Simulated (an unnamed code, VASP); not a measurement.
**Zn16NO15 (N on an O site in ZnO) in two plane-wave programs**

Aim: how closely do two programs agree when they are given the same cell, functional and k mesh? Of the first pair: The structure shown is the start of the unnamed-code relaxation below; VASP solves that cell, so the two are compared at the walk's first step.

Program: the unnamed code. Level of theory: plane waves, with VASP 6.6.1 beside it; PBE. Results are calculated unless marked as measured.

## 1. The structure

The cell holds 32 atoms: 16 Zn, 15 O and 1 N. Cell: a = 6.564 Å, b = 6.564 Å, c = 10.556 Å, α = 90.0°, β = 90.0°, γ = 120.0°. It derives from ZnO (ZnO (P6_3mc)). Nearest the centre at fractional (0.667, 0.333, 0.440): N32 at 0.14 Å, Zn10 at 1.99 Å, Zn2 at 1.99 Å, Zn14 at 2.00 Å, Zn9 at 2.01 Å, O25 at 3.23 Å, O30 at 3.23 Å, O19 at 3.24 Å. The cell carries charge −1.

## 2. The unnamed code: relaxation, PBE

The unnamed code runs on its default PAW (the set named soft_2) files.

The two programs are compared at the cell with which this relaxation starts, whose forces are those of its first step.

input.yaml

```yaml
crystal:
  lattice:
    - [6.56393873, 0.0, 0.0]
    - [-3.28196937, 5.68453775, 0.0]
    - [0.0, 0.0, 10.55633037]
  atoms:
    - { symbol: Zn, position: [0.165652491, 0.332534147, 0.247919494] }
    - { symbol: Zn, position: [0.333064303, 0.166518617, 0.497835526] }
    - { symbol: O, position: [0.331592807, 0.163479713, 0.190577899] }
    - { symbol: O, position: [0.164144356, 0.330665307, 0.440770081] }
    - { symbol: Zn, position: [0.170105313, 0.335133156, 0.750122319] }
    - { symbol: Zn, position: [0.332185243, 0.167519613, 0.998168934] }
    - { symbol: O, position: [0.336805644, 0.167917556, 0.689733362] }
    - { symbol: O, position: [0.16560734, 0.330225415, 0.940613487] }
    - { symbol: Zn, position: [0.164452688, 0.829908643, 0.249422558] }
    - { symbol: Zn, position: [0.331504942, 0.664894922, 0.498196234] }
    - { symbol: O, position: [0.336347794, 0.668395396, 0.188813222] }
    - { symbol: O, position: [0.168076717, 0.834485388, 0.441493828] }
    - { symbol: Zn, position: [0.163854904, 0.832373827, 0.750829049] }
    - { symbol: Zn, position: [0.331337884, 0.663255119, 0.999297814] }
    - { symbol: O, position: [0.330299126, 0.666608385, 0.689468966] }
    - { symbol: O, position: [0.164456756, 0.834245452, 0.939005668] }
    - { symbol: Zn, position: [0.669980321, 0.334270972, 0.249271265] }
    - { symbol: Zn, position: [0.83261884, 0.168156612, 0.501181339] }
    - { symbol: O, position: [0.830442225, 0.165155149, 0.190859348] }
    - { symbol: "N", position: [0.666097969, 0.331777356, 0.452295668] }
    - { symbol: Zn, position: [0.663708814, 0.333440319, 0.750007555] }
    - { symbol: Zn, position: [0.836598054, 0.167322362, 0.999363995] }
    - { symbol: O, position: [0.833827918, 0.169732107, 0.690449703] }
    - { symbol: O, position: [0.665907096, 0.331233842, 0.938270886] }
    - { symbol: Zn, position: [0.663922051, 0.832834728, 0.248670998] }
    - { symbol: Zn, position: [0.834480195, 0.665721563, 0.501246575] }
    - { symbol: O, position: [0.83226559, 0.663589258, 0.188910079] }
    - { symbol: O, position: [0.664113715, 0.830280784, 0.440473214] }
    - { symbol: Zn, position: [0.663740729, 0.833561877, 0.74975152] }
    - { symbol: Zn, position: [0.832746863, 0.666656568, 0.997864782] }
    - { symbol: O, position: [0.832141637, 0.665908237, 0.688000703] }
    - { symbol: O, position: [0.663354849, 0.831652825, 0.939141101] }
total_charge: -1
basis:
  ecutwfc: 420
  xc_grid: 2
hamiltonian:
  xc: pbe
kpoints:
  mp_grid: { grid: [1, 1, 1], shift: [0.25, 0.25, 0.25] }
scf:
  occupations: { method: fermi_dirac, width: 0.01 }
  max_iter: 120
relax:
  f_tol: 0.02
  max_steps: 80
  escape_saddle: false
output:
  forces: true
```

The run is started by

```console
dft run input.yaml --threads 4 --pin off --max-ram 7536MiB --backend cpu --events-out ev --progress --plain --runs-dir out
```

Numbers of over 12 decimals in the logs are rounded to 6 here.

Log:

```text
The last accepted step is kept in <dir> (removed where the run ends without a failure and the disk answers)
Engine: dft, aarch64-unknown-linux-gnu
Pseudopotentials: kind: paw
Pseudopotential: Zn, paw, valence charge 12, recommended cutoff 420 eV (normal), Zn.paw
Pseudopotential: O, paw, valence charge 6, recommended cutoff 420 eV (normal), O.paw
Pseudopotential: N, paw, valence charge 5, recommended cutoff 420 eV (normal), N.paw
Functional definition: PBE
  parameter kappa = 0.804
  parameter beta = 0.066725
  exchange = pbe_x(kappa = kappa, mu = beta*pi^2/3)
  correlation = pbe_c(beta = beta)
Crystal: 32 atoms, lattice volume = 393.888 Å³
Basis set: ecut = 420 eV, 7607 PW (Γ), exchange–correlation on 90×90×144 points (8 copies of the dense FFT grid, shifted against one another)
Bands: 176, of which v1, the nominal top of the filled ones, is band 144 counted from 1 (143 counted from 0)
Symmetry: 1 space group operations
Space group: P1 (ITA 1), of the structure as read, at distance tolerance 7.3e-5 Å
k-points: 1
Non-local potential: Zn, projectors of the file, l = 0: 2, l = 1: 2, l = 2: 3, l = 3: 1
Non-local potential: O, projectors of the file, l = 0: 2, l = 1: 2, l = 2: 1
Non-local potential: N, projectors of the file, l = 0: 2, l = 1: 2, l = 2: 1
PAW form: soft (Blöchl's): semilocal exchange-correlation on the pseudo side does not see the compensation charge
PAW one-centre angular grid: Zn, 590 points (default); XC on 64 Gauss nodes
PAW one-centre angular grid: O, 110 points (default); XC on 64 Gauss nodes
PAW one-centre angular grid: N, 110 points (default); XC on 64 Gauss nodes
Initial density: superposition of atomic densities (neutral atoms scaled as one to the charged cell's electrons: chi_scale 0, normalization atom), corrected by the library's trained network
Initial wavefunctions: pseudopotential atomic-orbital guess
Functional: x = pbe(κ = 0.804, μ = 0.219515), c = pbe(β = 0.066725)
SCF iter   1: F=—  HF=-61998.540326 eV  |F-HF|=—  |Δ(HF+E_count)|=         —  Δρ=1.93e-2  dr2=1.31e0  ethr=1.77e-3  ⟨swp⟩=6.0  Hψ=634  notcnv=0  defer=2
preconditioner: auto → Resta (q_TF=auto, 2.590 Å⁻¹)  ε∞=7.7  [insulator: Δε(μ)=2.452 eV  Ē_g=12.265 eV  σ=0.010 eV  W_gap=1.00  n_scr=110 (ndim 8)  ℏωp=31.8 eV  f_vac=0.040  D(μ)=0.00/eV (n_scr^D=0)  ε∞_Penn≈7.7]
SCF iter   2: F=—  HF=-61998.223531 eV  |F-HF|=—  |Δ(HF+E_count)|=   3.17e-1  Δρ=4.91e-3  dr2=1.61e-1  ethr=4.56e-4  ⟨swp⟩=2.0  Hψ=323  notcnv=0  defer=25
SCF iter   3: F=—  HF=-61998.174651 eV  |F-HF|=—  |Δ(HF+E_count)|=   4.89e-2  Δρ=3.18e-3  dr2=9.16e-2  ethr=5.60e-5  ⟨swp⟩=2.0  Hψ=287  notcnv=0  defer=25
SCF iter   4: F=—  HF=-61998.157961 eV  |F-HF|=—  |Δ(HF+E_count)|=   1.67e-2  Δρ=1.77e-3  dr2=1.71e-2  ethr=3.18e-5  ⟨swp⟩=2.0  Hψ=286  notcnv=0  defer=25
SCF iter   5: F=—  HF=-61998.156793 eV  |F-HF|=—  |Δ(HF+E_count)|=   1.17e-3  Δρ=8.92e-4  dr2=3.60e-3  ethr=5.95e-6  ⟨swp⟩=2.0  Hψ=320  notcnv=0  defer=25
SCF iter   6: F=—  HF=-61998.156010 eV  |F-HF|=—  |Δ(HF+E_count)|=   7.83e-4  Δρ=2.90e-4  dr2=4.90e-4  ethr=1.25e-6  ⟨swp⟩=2.0  Hψ=287  notcnv=0  defer=25
SCF iter   7: F=—  HF=-61998.156062 eV  |F-HF|=—  |Δ(HF+E_count)|=   5.17e-5  Δρ=2.01e-4  dr2=1.61e-4  ethr=1.70e-7  ⟨swp⟩=2.0  Hψ=280  notcnv=0  defer=25
SCF iter   8: F=—  HF=-61998.156098 eV  |F-HF|=—  |Δ(HF+E_count)|=   3.59e-5  Δρ=6.72e-5  dr2=1.98e-5  ethr=5.58e-8  ⟨swp⟩=2.0  Hψ=280  notcnv=0  defer=25
SCF iter   9: F=-61998.156097 eV  HF=-61998.156101 eV  |F-HF|=4.19e-6  |Δ(HF+E_count)|=   3.28e-6  Δρ=3.98e-5  dr2=5.99e-6  ethr=3.47e-9  ⟨swp⟩=4.0  Hψ=597  notcnv=0
SCF 1 converged in 9 iterations: F = -61998.156097 eV  dr2 = 5.99e-6
  greatest PAW one-centre occupation: 0.988 electrons in one spin orbital (limit 2), on the Zn atom at site 20 (counted from 0), in its partial waves of l = 2
relax step   1: F+E_penalty+E_count = -61998.15609670 eV  Δ(F+E_penalty+E_count) = +0.000e0 eV  max|allowed force component| = 2.075e0 eV/Å  Δτ_max = 0.0000 Å  (9 SCF iters, dr2 threshold 1.00e-5 eV, accepted)
[...]
relax step   3: F+E_penalty+E_count = -61998.74246516 eV  Δ(F+E_penalty+E_count) = -1.617e-1 eV  max|allowed force component| = 1.573e-1 eV/Å  Δτ_max = 0.0690 Å  (7 SCF iters, dr2 threshold 9.43e-5 eV, accepted)
[...]
relax step   4: F+E_penalty+E_count = -61998.75206242 eV  Δ(F+E_penalty+E_count) = -9.597e-3 eV  max|allowed force component| = 3.294e-2 eV/Å  Δτ_max = 0.0187 Å  (6 SCF iters, dr2 threshold 1.55e-6 eV, accepted)
[...]
relax step   5: F+E_penalty+E_count = -61998.75255954 eV  Δ(F+E_penalty+E_count) = -4.971e-4 eV  max|allowed force component| = 1.266e-2 eV/Å  Δτ_max = 0.0047 Å  (7 SCF iters, accepted)
SCF converged after 7 iterations
Free energy (F): -61998.752560 eV
Harris-Foulkes:  -61998.752560 eV  (|F-HF|=5.64e-9)
Internal energy: -61998.752560 eV  (E = F + TS)
E sigma→0 (E₀):  -61998.752560 eV
Fermi energy:    8.423569 eV
--- Per-component energies (eV) ---
  E_band       = 421.107009
  E_kinetic    = 4845.930511
  E_local      = -32292.831037  (includes V_loc(G=0)·N_el)
  E_nonlocal   = 10676.853694
  E_hartree    = 13256.012074
  E_xc         = -3352.284225
  E_vxc        = -2308.895117  (∫ρ·V_xc dr)
  E_paw        = -31808.474741  (= ΣΔE_a)
  E_vpaw       = -7012.005874  (= ΣTr[D̂ρ^β])
  E_aug_tail   = 0.030646  (compensation charges beyond the density's cutoff)
  E_ewald      = -23323.989482
  E_smearing   = -0.000000  (= −TS)
  E_closure    = 0.000000  (closes the sum)
  E_deformation_potential = -13.621046  (in the stress; not in F)
  Σ components = -61998.752560   (vs F -61998.752560, Δ=0.00e0)
--- Forces (eV/Å), atoms counted from 1 ---
  atom   1  Zn    -0.00369300    -0.00284006     0.00619432
  atom   2  Zn     0.00557472    -0.00220874     0.01058055
  atom   3  O      0.00333925     0.00244821    -0.00134801
  atom   4  O     -0.00249947     0.00395078    -0.00356767
  atom   5  Zn    -0.00447922    -0.00127218     0.00103938
  atom   6  Zn     0.00136824    -0.00240740    -0.00219952
  atom   7  O     -0.00005954    -0.00244084    -0.00312194
  atom   8  O      0.00094284     0.00362308    -0.00134384
  atom   9  Zn     0.00234541    -0.00356601     0.00057474
  atom  10  Zn     0.00254104    -0.00368008    -0.00439663
  atom  11  O     -0.00100785     0.00160727    -0.00057656
  atom  12  O     -0.00329177     0.00073501    -0.00072591
  atom  13  Zn    -0.00372227    -0.00292519    -0.00841597
  atom  14  Zn    -0.00092078     0.00007721     0.00200797
  atom  15  O      0.00020748     0.00138925     0.00334462
  atom  16  O      0.00357972     0.00167937     0.00687441
  atom  17  Zn    -0.00772862    -0.00745124     0.00625164
  atom  18  Zn    -0.00443004     0.00139465    -0.01043591
  atom  19  O      0.00422566    -0.00019552    -0.00026475
  atom  20  N     -0.00258558     0.00457828    -0.00199904
  atom  21  Zn     0.00539750     0.00199460    -0.00584271
  atom  22  Zn    -0.00108853    -0.00283093     0.00239012
  atom  23  O     -0.00135042     0.00009545     0.00573514
  atom  24  O     -0.00012140     0.00245923     0.00574083
  atom  25  Zn     0.00568691    -0.00206671    -0.00323473
  atom  26  Zn     0.00273332     0.00191516    -0.01266113
  atom  27  O     -0.00166223     0.00608171     0.00103734
  atom  28  O      0.00024029     0.00278635     0.00523961
  atom  29  Zn     0.00242059     0.00051956    -0.00933874
  atom  30  Zn    -0.00060270    -0.00470134    -0.00258051
  atom  31  O     -0.00042467    -0.00132653     0.01031620
  atom  32  O     -0.00091958     0.00255553     0.00469648
  max |Σ_I F_I| component: 3.02e-5 eV/Å
--- Relaxed structure (5 steps of the walk, 5 accepted, 0 SCFs on fresh bases) ---
  F+E_penalty+E_count = -61998.75255954 eV   max|allowed force component| = 1.266e-2 eV/Å
  atoms:
    - { symbol: Zn, position: [0.162830, 0.331826, 0.251980] }
    - { symbol: Zn, position: [0.347293, 0.171168, 0.497187] }
    - { symbol: O, position: [0.330282, 0.166810, 0.186647] }
    - { symbol: O, position: [0.166530, 0.330296, 0.441482] }
    - { symbol: Zn, position: [0.164704, 0.334983, 0.748323] }
    - { symbol: Zn, position: [0.335301, 0.165018, 0.998582] }
    - { symbol: O, position: [0.329202, 0.165941, 0.694133] }
    - { symbol: O, position: [0.167843, 0.333799, 0.940118] }
    - { symbol: Zn, position: [0.162710, 0.836540, 0.252537] }
    - { symbol: Zn, position: [0.333222, 0.664911, 0.496335] }
    - { symbol: O, position: [0.331458, 0.667420, 0.191744] }
    - { symbol: O, position: [0.164799, 0.833193, 0.441986] }
    - { symbol: Zn, position: [0.164274, 0.834314, 0.748307] }
    - { symbol: Zn, position: [0.334045, 0.664553, 1.001937] }
    - { symbol: O, position: [0.331662, 0.667060, 0.689900] }
    - { symbol: O, position: [0.167587, 0.831194, 0.939921] }
    - { symbol: Zn, position: [0.664564, 0.335383, 0.258058] }
    - { symbol: Zn, position: [0.828650, 0.169218, 0.496931] }
    - { symbol: O, position: [0.832759, 0.165813, 0.186817] }
    - { symbol: N, position: [0.667976, 0.329954, 0.440943] }
    - { symbol: Zn, position: [0.664346, 0.333902, 0.744992] }
    - { symbol: Zn, position: [0.834136, 0.164529, 0.998577] }
    - { symbol: O, position: [0.833338, 0.165565, 0.693805] }
    - { symbol: O, position: [0.667039, 0.331583, 0.938154] }
    - { symbol: Zn, position: [0.666871, 0.835943, 0.252114] }
    - { symbol: Zn, position: [0.826721, 0.650445, 0.497564] }
    - { symbol: O, position: [0.832517, 0.668990, 0.186487] }
    - { symbol: O, position: [0.667944, 0.831512, 0.441480] }
    - { symbol: Zn, position: [0.663674, 0.834071, 0.748414] }
    - { symbol: Zn, position: [0.833768, 0.663468, 0.998437] }
    - { symbol: O, position: [0.832562, 0.669296, 0.694076] }
    - { symbol: O, position: [0.664830, 0.830756, 0.940062] }
```

Elapsed: 12 s, on 4 threads of Arm Neoverse V2, shared host; peak memory 0.68 GiB.

## 3. VASP: single point, PBE, start cell, pair 1

The same cell, functional, mesh and smearing now go to VASP, with its own data sets.

Lines of VASP's logs that name or quote its potential files are left out.

INCAR

```
SYSTEM = Zn16NO15
PREC = Accurate
ENCUT = 520
EDIFF = 1E-06
NELM = 120
ISMEAR = -1
SIGMA = 0.01
LREAL = Auto
ALGO = Normal
GGA = PE
NELECT = 288
NBANDS = 168
LORBIT = 11
LWAVE = .FALSE.
LCHARG = .FALSE.
ISIF = 2
ISYM = 0
LASPH = .TRUE.
GGA_COMPAT = .FALSE.
EFERMI = MIDGAP
```

POSCAR

```
Zn16NO15
1.0
    6.5639387350      0.0000000000      0.0000000000
   -3.2819693675      5.6845377474      0.0000000000
    0.0000000000      0.0000000000     10.5563303686
Zn O N
16 15 1
Direct
    0.1656525113      0.3325341627      0.2479194861
    0.3330643198      0.1665185530      0.4978354993
    0.1701052910      0.3351331427      0.7501223175
    0.3321852288      0.1675196898      0.9981689311
    0.1644527445      0.8299086416      0.2494225652
    0.3315048619      0.6648948724      0.4981962307
    0.1638548427      0.8323737497      0.7508290024
    0.3313379679      0.6632551612      0.9992978272
    0.6699803719      0.3342709794      0.2492712816
    0.8326188431      0.1681566809      0.5011813590
    0.6637087948      0.3334403050      0.7500075996
    0.8365981044      0.1673223123      0.9993639486
    0.6639220722      0.8328346491      0.2486709783
    0.8344801489      0.6657215007      0.5012465331
    0.6637407429      0.8335618850      0.7497515447
    0.8327468323      0.6666564932      0.9978647534
    0.3315927722      0.1634797835      0.1905778741
    0.1641443057      0.3306652332      0.4407701197
    0.3368056202      0.1679176113      0.6897333397
    0.1656073944      0.3302254437      0.9406135137
    0.3363477914      0.6683954209      0.1888132457
    0.1680767761      0.8344854429      0.4414938560
    0.3302991786      0.6666084682      0.6894689486
    0.1644567689      0.8342454938      0.9390056633
    0.8304422917      0.1651552055      0.1908593166
    0.8338279874      0.1697321828      0.6904496871
    0.6659070626      0.3312337931      0.9382708436
    0.8322656153      0.6635892253      0.1889100597
    0.6641137298      0.8302807035      0.4404732362
    0.8321416362      0.6659083233      0.6880007300
    0.6633547849      0.8316528467      0.9391411271
    0.6660979560      0.3317773729      0.4522956210
```

KPOINTS

```
Points of the shifted mesh
1
Reciprocal
 0.2500000000  0.2500000000  0.2500000000 1
```

The projector-augmented-wave data sets are Zn, O and N (PBE family, release 64).

The run is started by

```console
mpirun -np 4 vasp_std
```

Log:

```text
[banner, memory and clock lines left out]
running    4 mpi-ranks, on    1 nodes
[...]
LDA part: xc-table for (Slater+PW92), standard interpolation
 POSCAR, INCAR and KPOINTS ok, starting setup
[...]
entering main loop
       N       E                     dE             d eps       ncg     rms          rms(c)
DAV:   1     0.399985681414E+04    0.39999E+04   -0.12768E+05   336   0.248E+03
DAV:   2     0.791780733794E+03   -0.32081E+04   -0.30606E+04   336   0.678E+02
DAV:   3    -0.651995758579E+02   -0.85698E+03   -0.82280E+03   352   0.275E+02
DAV:   4    -0.165990002542E+03   -0.10079E+03   -0.99276E+02   384   0.100E+02
DAV:   5    -0.168771674732E+03   -0.27817E+01   -0.27662E+01   376   0.175E+01BRMIX: very serious problems
 the old and the new charge density differ
 old charge density:   287.00000 new  288.00001
    0.403E+01
DAV:   6    -0.139908395964E+03    0.28863E+02   -0.10278E+02   576   0.790E+01    0.230E+01
DAV:   7    -0.142184721995E+03   -0.22763E+01   -0.29595E+01   368   0.211E+01    0.148E+01
DAV:   8    -0.142677493138E+03   -0.49277E+00   -0.12487E+01   536   0.258E+01    0.675E+00
DAV:   9    -0.141653796456E+03    0.10237E+01   -0.32147E+00   552   0.144E+01    0.231E+00
[...]
DAV:  19    -0.141684611265E+03    0.20640E-05   -0.78991E-05   408   0.588E-02    0.161E-02
DAV:  20    -0.141684609577E+03    0.16875E-05   -0.14806E-05   448   0.205E-02    0.126E-02
DAV:  21    -0.141684608782E+03    0.79566E-06   -0.15571E-06   200   0.120E-02
   1 F= -.14168461E+03 E0= -.14168461E+03  d E =0.000000E+00
```

Parts of OUTCAR (step 3):

```text
  Total       11.3220517      6.7372201     11.8750029     -2.8330808     -0.2825790     -0.0927386
  in kB       46.0535453     27.4042973     48.3027281    -11.5238315     -1.1494174     -0.3772234
  external PRESSURE =      40.5868569 kB  Pullay stress =       0.0000000 kB

 POSITION                                       TOTAL-FORCE (eV/Angst)
 -----------------------------------------------------------------------------------
     -0.00403      1.89030      2.61712         0.025161     -0.068767      0.627467
      1.63970      0.94658      5.25532         0.877822      0.500527     -0.408080
      0.01666      1.90508      7.91854        -0.157333     -0.225211     -0.523007
      1.63065      0.95227     10.53700         0.322878     -0.154357      0.398680
     -1.64428      4.71765      2.63299        -0.137672      0.152732      0.565500
     -0.00619      3.77962      5.25912         0.093060     -0.032490     -0.244020
     -1.65629      4.73166      7.92600        -0.164710      0.185381     -0.580883
     -0.00190      3.77030     10.54892        -0.058704      0.155994      0.034614
      3.30064      1.90018      2.63139        -0.371051     -0.064865      2.123423
      4.91337      0.95589      5.29064        -0.718525      0.189809     -0.658602
      3.26220      1.89545      7.91733         0.152973      0.095157     -0.802904
      4.94223      0.95115     10.54962        -0.226678     -0.199389      0.185359
      1.62461      4.73428      2.62505         0.299158      0.034485      0.683919
      3.29260      3.78432      5.29132        -0.063814     -0.976997     -0.841647
[...]
-----------------------------------------------------------------------------------
    total drift:                               -0.000902     -0.001986     -0.000621

  FREE ENERGIE OF THE ION-ELECTRON SYSTEM (eV)
  ---------------------------------------------------
  free  energy   TOTEN  =      -141.6846087816 eV

  energy  without entropy=     -141.6846087816  energy(sigma->0) =     -141.68460878

[... 3 further parts left out ...]
[key lines of the parts left out:]
E-fermi :   2.8086
```

The run ends at a pressure of 4.06 GPa, with forces up to 2.2 eV/Å.

## 4. Comparison

Known differences besides the potentials themselves: the cutoff is 420 eV in the unnamed code and 520 eV in VASP (PREC = Accurate, projectors in real space). Total energies have different zeros and are not compared.

Forces on 7 of the 32 atoms, those with the largest forces and the largest differences (eV/Å; atoms numbered as in POSCAR):

| atom | unnamed code x, y, z | VASP x, y, z |
| --- | --- | --- |
| Zn2 | 0.864, 0.490, -0.407 | 0.878, 0.501, -0.408 |
| Zn9 | -0.357, -0.061, 2.075 | -0.371, -0.065, 2.123 |
| Zn14 | -0.062, -0.963, -0.819 | -0.064, -0.977, -0.842 |
| O19 | -0.570, -0.293, 0.869 | -0.582, -0.303, 0.860 |
| O26 | 0.467, -0.290, 0.999 | 0.473, -0.291, 1.004 |
| O30 | -0.098, 0.413, 1.242 | -0.106, 0.417, 1.257 |
| N32 | 0.030, 0.118, -1.400 | 0.029, 0.121, -1.419 |

The forces differ by 9.2 meV/Å r.m.s., which is 1.9 % of the r.m.s. force of 0.473 eV/Å (both taken over all components). The cell carries a charge of -1 e against a uniform background, so its pressure also hangs on how the neutralising background is counted, and in a defect's cell a gap may be the spacing between its levels.

(Continued in part 2 of 2.)

[Lines on the potential files, build, host, timing and source positions are cut from VASP's logs without a mark.]

[Logs are printed without paths, hosts, clocks, repeated set-up lines and the standing remarks that a program may print on its own settings, such as how far it seeks lower states.]

[Hosts, paths, dates, database ids (printed as entryN), source tags and the programs' standing remarks are cut or masked in the printed files.]

[VASP runs that did not converge can be left out without a line of their own.]
